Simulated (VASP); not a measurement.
# CaH3Pd (Pm-3m) in VASP: single point with r2SCAN

Aim: the single point of CaH3Pd with r2SCAN.

Everything below comes from runs of VASP 6.6.1. Logs are shortened: lines on timing, memory, paths and dates and some standing lists are left out, and cuts for length are marked.

## Step 1: The crystal as given

Symmetry: Pm-3m, No. 221, cubic system. The conventional cell has a = 3.707 Å, b = 3.707 Å, c = 3.707 Å, α = 90.00°, β = 90.00°, γ = 90.00°. Ca (site symmetry m-3m) is surrounded by 12 H at 2.62 Å. Around H (site symmetry 4/mmm) lie 2 Pd at 1.85 Å. Around Pd (site symmetry m-3m) lie 6 H at 1.85 Å.

The cell comes from a database or a generator and needn't be the stable form of this composition.

## Step 2: Single point, r2SCAN

File POSCAR:

```
CaH3Pd
1.0
    3.7067160000      0.0000000000      0.0000000000
    0.0000000000      3.7067160000      0.0000000000
    0.0000000000      0.0000000000      3.7067160000
Ca H Pd
1 3 1
Direct
    0.5000000000      0.5000000000      0.5000000000
    0.5000000000      0.0000000000      0.0000000000
    0.0000000000      0.5000000000      0.0000000000
    0.0000000000      0.0000000000      0.5000000000
    0.0000000000      0.0000000000      0.0000000000
```

File INCAR.step1:

```
ALGO = Normal
EDIFF = 1E-4
ENCUT = 520
GGA = PE
ISMEAR = -1
LASPH = True
LCHARG = False
LREAL = False
LWAVE = True
NBANDS = 20
NELM = 80
PREC = Accurate
SIGMA = 0.05
```

File INCAR.step2:

```
ALGO = Normal
EDIFF = 1E-6
ENCUT = 520
ISIF = 2
ISMEAR = -1
ISTART = 1
LASPH = True
LCHARG = False
LMIXTAU = True
LREAL = False
LWAVE = False
METAGGA = R2SCAN
NBANDS = 20
NELM = 80
PREC = Accurate
SIGMA = 0.05
```

File KPOINTS:

```
k-points
0
Gamma
  6 6 6
```

Potentials or basis: VASP PAW PBE potentials, release 64 (Ca_sv, H, Pd).

On the command line:

```
$ cat potpaw_PBE.64/Ca_sv/POTCAR potpaw_PBE.64/H/POTCAR potpaw_PBE.64/Pd/POTCAR > POTCAR
$ cp INCAR.step1 INCAR
$ mpirun -np 1 vasp_std > vasp.out
$ cp INCAR.step2 INCAR
$ mpirun -np 1 vasp_std > vasp.out
```

OUTCAR:

```text
EDIFF = 1E-6
   ENCUT = 520
   ISIF = 2
   ISMEAR = -1
   ISTART = 1
   LASPH = True
   LREAL = False
   METAGGA = R2SCAN
   NELM = 80
   PREC = Accurate

 ion  position               nearest neighbor table
   1  0.500  0.500  0.500-   5 3.21   5 3.21   5 3.21   5 3.21   5 3.21   5 3.21   5 3.21   5 3.21

   2  0.500  0.000  0.000-   5 1.85   5 1.85
   3  0.000  0.500  0.000-   5 1.85   5 1.85
   4  0.000  0.000  0.500-   5 1.85   5 1.85
   5  0.000  0.000  0.000-   2 1.85   3 1.85   4 1.85   4 1.85   3 1.85   2 1.85   1 3.21   1 3.21
                             1 3.21   1 3.21   1 3.21   1 3.21   1 3.21   1 3.21

  LATTYP: Found a simple cubic cell.
 ALAT       =     3.7067160000

  Lattice vectors:

 A1 = (   3.7067160000,   0.0000000000,   0.0000000000)
 A2 = (   0.0000000000,   3.7067160000,   0.0000000000)
 A3 = (   0.0000000000,   0.0000000000,   3.7067160000)

Analysis of symmetry for initial positions (statically):
=====================================================================
 Subroutine PRICEL returns:
 Original cell was already a primitive cell.

 Routine SETGRP: Setting up the symmetry group for a
 simple cubic supercell.

 Subroutine GETGRP returns: Found 48 space group operations
 (whereof 48 operations were pure point group operations)
 out of a pool of 48 trial point group operations.

The static configuration has the point symmetry O_h .

Analysis of symmetry for dynamics (positions and initial velocities):
=====================================================================
 Subroutine PRICEL returns:
 Original cell was already a primitive cell.

 Routine SETGRP: Setting up the symmetry group for a
 simple cubic supercell.

 Subroutine GETGRP returns: Found 48 space group operations
 (whereof 48 operations were pure point group operations)
 out of a pool of 48 trial point group operations.

The dynamic configuration has the point symmetry O_h .

 Subroutine INISYM returns: Found 48 space group operations
 (whereof 48 operations are pure point group operations),
 and found     1 'primitive' translations

----------------------------------------------------------------------------------------

                                     Primitive cell

  volume of cell :      50.9293

  direct lattice vectors                    reciprocal lattice vectors
     3.706716000  0.000000000  0.000000000     0.269780582  0.000000000  0.000000000
     0.000000000  3.706716000  0.000000000     0.000000000  0.269780582  0.000000000
     0.000000000  0.000000000  3.706716000     0.000000000  0.000000000  0.269780582

  length of vectors
     3.706716000  3.706716000  3.706716000     0.269780582  0.269780582  0.269780582

  position of ions in fractional coordinates (direct lattice)
     0.500000000  0.500000000  0.500000000
     0.500000000  0.000000000  0.000000000
     0.000000000  0.500000000  0.000000000
     0.000000000  0.000000000  0.500000000
     0.000000000  0.000000000  0.000000000

  ion indices of the primitive-cell ions
   primitive index   ion index
                 1           1
                 2           2
                 3           3
                 4           4
                 5           5

----------------------------------------------------------------------------------------

 KPOINTS: k-points

Automatic generation of k-mesh.
 Grid dimensions read from file:
 generate k-points for:    6    6    6

 Generating k-lattice:

  Cartesian coordinates                     Fractional coordinates (reciprocal lattice)
     0.044963430  0.000000000  0.000000000     0.166666667  0.000000000  0.000000000
     0.000000000  0.044963430  0.000000000     0.000000000  0.166666667  0.000000000
     0.000000000  0.000000000  0.044963430     0.000000000  0.000000000  0.166666667

  Length of vectors
     0.044963430  0.044963430  0.044963430

  Shift w.r.t. Gamma in fractional coordinates (k-lattice)
     0.000000000  0.000000000  0.000000000

 Subroutine IBZKPT returns following result:
 ===========================================

 Found     20 irreducible k-points:

 Following reciprocal coordinates:
            Coordinates               Weight
  0.000000  0.000000  0.000000      1.000000
  0.166667  0.000000  0.000000      6.000000
  0.333333  0.000000  0.000000      6.000000
  0.500000  0.000000  0.000000      3.000000
  0.166667  0.166667  0.000000     12.000000
  0.333333  0.166667  0.000000     24.000000
[... 12 lines left out ...]
  0.500000  0.500000  0.333333      6.000000
  0.500000  0.500000  0.500000      1.000000
   k-points           NKPTS =     20   k-points in BZ     NKDIM =     20   number of bands    NBANDS=     20
   number of dos      NEDOS =    301   number of ions     NIONS =      5
   total plane-waves  NPLWV =  21952
   dimension x,y,z NGX =    28 NGY =   28 NGZ =   28
   dimension x,y,z NGXF=    56 NGYF=   56 NGZF=   56
   ions per type =               1   3   1
   NGX,Y,Z   is equivalent  to a cutoff of  12.56, 12.56, 12.56 a.u.
   NGXF,Y,Z  is equivalent  to a cutoff of  25.12, 25.12, 25.12 a.u.
 SYSTEM =  unknown system
   PREC   = accura    normal or accurate (medium, high low for compatibility)
   ISTART =      1    job   : 0-new  1-cont  2-samecut
   ICHARG =      0    charge: 1-file 2-atom 10-const
   ISPIN  =      1    spin polarized calculation?
   LNONCOLLINEAR =      F non collinear calculations
   LSORBIT =      F    spin-orbit coupling
   LASPH  =      T    aspherical Exc in radial PAW
   ENCUT  =  520.0 eV  38.22 Ry    6.18 a.u.   6.89  6.89  6.89*2*pi/ulx,y,z
   NELM   =     80;   NELMIN=  2; NELMDL=  0     # of ELM steps
   EDIFF  = 0.1E-05   stopping-criterion for ELM
   LREAL  =      F    real-space projection
   EDIFFG = 0.1E-04   stopping-criterion for IOM
   NSW    =      0    number of steps for IOM
   IBRION =     -1    ionic relax: 0-MD 1-quasi-New 2-CG
   NFREE  =      0    steps in history (QN), initial steepest desc. (CG)
   ISIF   =      2    stress and relaxation
   ISYM   =      2    0-nonsym 1-usesym 2-fastsym
   POTIM  = 0.5000    time-step for ionic-motion
   TEBEG  =    0.0;   TEEND  =   0.0 temperature during run
   PSTRESS=    0.0 pullay stress
   NELECT =      23.0000    total number of electrons
   NUPDOWN=      -1.0000    fix difference up-down
   EMIN   =  10.00;   EMAX   =-10.00  energy-range for DOS
   EFERMI =   0.00;   METHOD = LEGACY
   ISMEAR =    -1;   SIGMA  =   0.05  broadening in eV -4-tet -1-fermi 0-gaus
   EFERMI_NEDOS =   21; number of points for ismear=-14 and -15
   IALGO  =     38    algorithm
   IMIX   =      4    mixing-type and parameters
     AMIX     =   0.40;   BMIX     =  1.00
     AMIX_MAG =   1.60;   BMIX_MAG =  1.00
  volume/ion in A,a.u.               =      10.19        68.74
  Fermi-wavevector in a.u.,A,eV,Ry     =   1.256015  2.373524 21.464190  1.577573
  Thomas-Fermi vector in A             =   2.389744
   LORBIT       =      0    0 simple, 1 ext, 2 COOP (PROOUT), +10 PAW based schemes
   METAGGA = R2SCAN    functional components
   LHFCALC =     F    Hartree Fock is set to
   AEXX    =    0.0000 exact exchange contribution
   IVDW    =     0    specifies the selected vdW correction
   LEPSILON=     F    determine dielectric tensor
   LRPA    =     F    only Hartree local field effects (RPA)
 non-spin polarized calculation
  energy-cutoff  :      520.00
  volume of cell :       50.93
 maximum number of plane-waves:      1406
 NGX is ok and might be reduce to    28
   NGX = 13   NGY = 13   NGZ = 13

 number of electron      22.9999988 magnetization

 Free energy of the ion-electron system (eV)
  ---------------------------------------------------
  ext. energy  EPLUGINS =         0.00000000
  ---------------------------------------------------
  free energy    TOTEN  =       -43.22766480 eV

  energy without entropy =      -43.20924797  energy(sigma->0) =      -43.21845639

 E-fermi :   6.3660     XC(G=0): -11.2371

 val. band max:        6.3549652690   @ k =   0.1667   0.1667   0.1667
 cond. band min:       6.4115263532   @ k =   0.3333   0.1667   0.1667
 fundamental gap:      0.0565610842
 Fermi energy:         6.3659869456

 k-point     1 :       0.0000    0.0000    0.0000
  band No.  band energies     occupation
      1     -37.4865      2.00000
      2     -17.5774      2.00000
      3     -17.5774      2.00000
      4     -17.5774      2.00000
      5      -4.0116      2.00000
      6      -1.6019      2.00000
[... 12 lines left out ...]
     19      11.5895      0.00000
     20      11.5895      0.00000

 k-point     2 :       0.1667    0.0000    0.0000
  band No.  band energies     occupation
      1     -37.4839      2.00000
      2     -17.6183      2.00000
      3     -17.5745      2.00000
      4     -17.5745      2.00000
      5      -3.6933      2.00000
      6      -1.5388      2.00000
[... 12 lines left out ...]
     19      12.1817      0.00000
     20      12.1817      0.00000

 k-point     3 :       0.3333    0.0000    0.0000
  band No.  band energies     occupation
      1     -37.4787      2.00000
      2     -17.6989      2.00000
      3     -17.5687      2.00000
      4     -17.5687      2.00000
      5      -2.9526      2.00000
      6      -1.4066      2.00000
[... 12 lines left out ...]
     19      14.1946      0.00000
     20      14.1946      0.00000

 k-point     4 :       0.5000    0.0000    0.0000
  band No.  band energies     occupation
      1     -37.4761      2.00000
      2     -17.7386      2.00000
      3     -17.5658      2.00000
      4     -17.5658      2.00000
      5      -2.5195      2.00000
      6      -1.3374      2.00000
[... 337 lines left out ...]
 k-point    19 :       0.5000    0.5000    0.3333
  band No.  band energies     occupation
      1     -37.4597      2.00000
      2     -17.6893      2.00000
      3     -17.6893      2.00000
      4     -17.6512      2.00000
      5      -0.5059      2.00000
      6       0.5701      2.00000
[... 12 lines left out ...]
     19      12.3117      0.00000
     20      12.3118      0.00000

 k-point    20 :       0.5000    0.5000    0.5000
  band No.  band energies     occupation
      1     -37.4573      2.00000
      2     -17.6842      2.00000
      3     -17.6842      2.00000
      4     -17.6842      2.00000
      5       0.5315      2.00000
      6       0.5315      2.00000
[... 12 lines left out ...]
     19      11.5565      0.00000
     20      11.5565      0.00000

------------------------ aborting loop because EDIFF is reached ----------------------------------------

  FORCE on cell =-STRESS in cart. coord.  units (eV):
  Direction    XX          YY          ZZ          XY          YZ          ZX
  --------------------------------------------------------------------------------------
  -------------------------------------------------------------------------------------
  Total       -0.0579625     -0.0579625     -0.0579625     -0.0000000      0.0000000     -0.0000000
  in kB       -1.8234335     -1.8234335     -1.8234335     -0.0000000      0.0000000     -0.0000000
  external PRESSURE =      -1.8234335 kB  Pullay stress =       0.0000000 kB

 VOLUME and BASIS-vectors are now :
 -----------------------------------------------------------------------------
  energy-cutoff  :      520.00
  volume of cell :       50.93
      direct lattice vectors                 reciprocal lattice vectors
     3.706716000  0.000000000  0.000000000     0.269780582  0.000000000  0.000000000
     0.000000000  3.706716000  0.000000000     0.000000000  0.269780582  0.000000000
     0.000000000  0.000000000  3.706716000     0.000000000  0.000000000  0.269780582

 POSITION                                       TOTAL-FORCE (eV/Angst)
 -----------------------------------------------------------------------------------
      1.85336      1.85336      1.85336         0.000000      0.000000      0.000000
      1.85336      0.00000      0.00000         0.000000      0.000000      0.000000
      0.00000      1.85336      0.00000         0.000000      0.000000      0.000000
      0.00000      0.00000      1.85336         0.000000      0.000000      0.000000
      0.00000      0.00000      0.00000         0.000000      0.000000      0.000000
 -----------------------------------------------------------------------------------
    total drift:                                0.000000      0.000000      0.000000

  FREE ENERGIE OF THE ION-ELECTRON SYSTEM (eV)
  ---------------------------------------------------
  free  energy   TOTEN  =       -43.2276648033 eV

  energy  without entropy=      -43.2092479682  energy(sigma->0) =      -43.21845639
```

Run time: 33 s. Hardware: 1 thread of Intel Xeon 6975P-C (Granite Rapids), shared host; peak memory 0.17 GiB.

Results:

- Free energy: -43.2277 eV
- Pressure: -0.2 GPa
- Band gap on the k mesh: none (metal or under the smearing width)

Levels at points of the mesh, in eV from the Fermi level:
```csv
k point,band 10,band 11,band 12,band 13,band 14,band 15
"(0.00, 0.00, 0.00)",-3.95,1.25,1.25,4.13,4.13,4.13
"(0.50, 0.00, 0.00)",-3.86,-3.34,1.05,1.77,1.77,3.49
"(0.50, 0.50, 0.00)",-4.40,-3.89,-2.59,1.65,3.51,3.51
"(0.50, 0.50, 0.50)",-4.79,-3.87,-3.87,1.00,4.81,4.81
```

Caveat: the PAW data sets were made with another functional, which shifts forces and pressure a little.
